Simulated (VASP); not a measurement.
Input of a VASP 6.6.1 run:

Contents of INCAR:

```
SYSTEM = CaHI
PREC = Accurate
ENCUT = 520
EDIFF = 1E-7
ISMEAR = -1
SIGMA = 0.02
LREAL = .False.
LASPH = .True.
NELM = 60
ALGO = Normal
ISIF = 2
LWAVE = .False.
LCHARG = .False.
NBANDS = 27
```

KPOINTS

```
regular mesh
0
Gamma
  8 8 1
  0 0 0
```

Contents of POSCAR:

```
CaHI
1.0
    3.9178662575      0.0000000000      0.0000000000
    0.0000000000      3.9178662575      0.0000000000
    0.0000000000      0.0000000000     20.8116500000
I Ca H
2 2 2
Direct
    0.5000000000      0.0000000000      0.6315137846
    0.0000000000      0.5000000000      0.3684862154
    0.0000000000      0.5000000000      0.5568019198
    0.5000000000      0.0000000000      0.4431980802
    0.5000000000      0.5000000000      0.5000000000
    0.0000000000      0.0000000000      0.5000000000
```

Potentials or basis: VASP PAW LDA potentials, release 64 (I, Ca_sv, H).

Launch:

```sh
$ cat potpaw_LDA.64/I/POTCAR potpaw_LDA.64/Ca_sv/POTCAR potpaw_LDA.64/H/POTCAR > POTCAR
$ mpirun -np 1 vasp_std > vasp.out
```

Problem. What does it give for the band gap on the k mesh?

Solution. 3.67 eV, indirect (least direct gap 3.81 eV).

Problem. What does it give for the largest force?

Solution. 0.070 eV/Å.

Forces on the atoms (eV/Å):
```
I    0.000  0.000 -0.070
I    0.000  0.000  0.070
Ca   0.000  0.000  0.048
Ca   0.000  0.000 -0.048
H    0.000  0.000  0.000
H    0.000  0.000  0.000
```

Caveat: spin-orbit coupling is left out, which moves the levels of the heavy elements.

Timing: the LDA single point behind this (6 atoms in its input) took 4 min on one MPI rank of AMD EPYC 7R43 (Zen 3). The host was shared, so the time is rough.
